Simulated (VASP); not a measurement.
**InAg: equation of state with LDA**

InAg:

```
In Ag
1.0
     3.37724    0.00000    0.00000
     0.00000    3.37724    0.00000
     0.00000    0.00000    3.37724
In Ag
1 1
Direct
  0.50000 0.50000 0.50000
  0.00000 0.00000 0.00000
```

The cell comes from a database or a generator and needn't be the stable form of this composition.

```json
{"Program": "VASP 6.6.1", "Task": "equation of state", "Functional": "LDA", "Potentials or basis": "VASP PAW LDA potentials, release 64 (In_d, Ag)", "Cutoff": "520 eV", "k mesh": "8 × 8 × 8", "Occupations": "fermi-dirac, width 0.05 eV", "Spin": "no spin polarisation"}
```

```yaml
Equilibrium_volume: 19.27 Å³/atom
Bulk_modulus: 85 GPa
Pressure_derivative_of_the_bulk_modulus: "5.4 (rough: it moves with the points fitted)"
```

Energy against volume, from the lowest point:
| volume (Å³/atom) | energy (meV/atom) |
| --- | --- |
| 18.490 | 9.19 |
| 18.875 | 2.25 |
| 19.260 | 0.00 |
| 19.645 | 1.87 |
| 20.030 | 7.36 |

All runs of the series together: 79 s on 1 thread of Intel(R) Xeon(R) Platinum 8375C CPU @ 2.90GHz (Ice Lake), on a shared host.
